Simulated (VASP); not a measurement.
Here is a VASP 6.6.1 calculation.

The input INCAR:

```
SYSTEM = ZrHg
ALGO = Normal ; EDIFF = 1E-6
ENCUT = 550 ; GGA = PS
GGA_COMPAT = .False. ; ISIF = 2
ISMEAR = 0 ; LASPH = .True.
LCHARG = .False. ; LREAL = .False.
LWAVE = .False. ; NBANDS = 23
NELM = 120 ; PREC = Accurate
SIGMA = 0.1
```

File KPOINTS:

```
k-points
0
Gamma
  14 14 10
  0 0 0
```

POSCAR

```
ZrHg
1.0
    3.1492881926      0.0000000000      0.0000000000
    0.0000000000      3.1492881926      0.0000000000
    0.0000000000      0.0000000000      4.2147110235
Zr Hg
1 1
Direct
    0.5000000000      0.5000000000      0.5000000000
    0.0000000000      0.0000000000      0.0000000000
```

Potentials or basis: VASP PAW PBE potentials, release 64 (Zr_sv, Hg_sv_GW).

Run with:

```console
$ cat potpaw_PBE.64/Zr_sv/POTCAR potpaw_PBE.64/Hg_sv_GW/POTCAR > POTCAR
$ mpirun -np 1 vasp_std > vasp.out
```

**Question.** What does it give for the pressure?

**Answer.** -2.2 GPa.

**Question.** Estimate the band gap on the k mesh.

**Answer.** Zero (bands 16 and 17 overlap by 1.41 eV).

Stress tensor (GPa, compression positive):
```
-2.50  0.00  0.00
 0.00 -2.50  0.00
 0.00  0.00 -1.54
```

Caveat: the cell differs from its parent crystal (biaxial strain in the a-b plane: +1.5 %); the PAW data sets were made with another functional, which shifts forces and pressure a little; spin-orbit coupling is left out, which moves the levels of the heavy elements.

Timing: the PBEsol single point behind this (2 atoms in its input) took 2.4 min on one MPI rank of AMD EPYC 7R13 (Zen 3). The host was shared, so the time is rough.
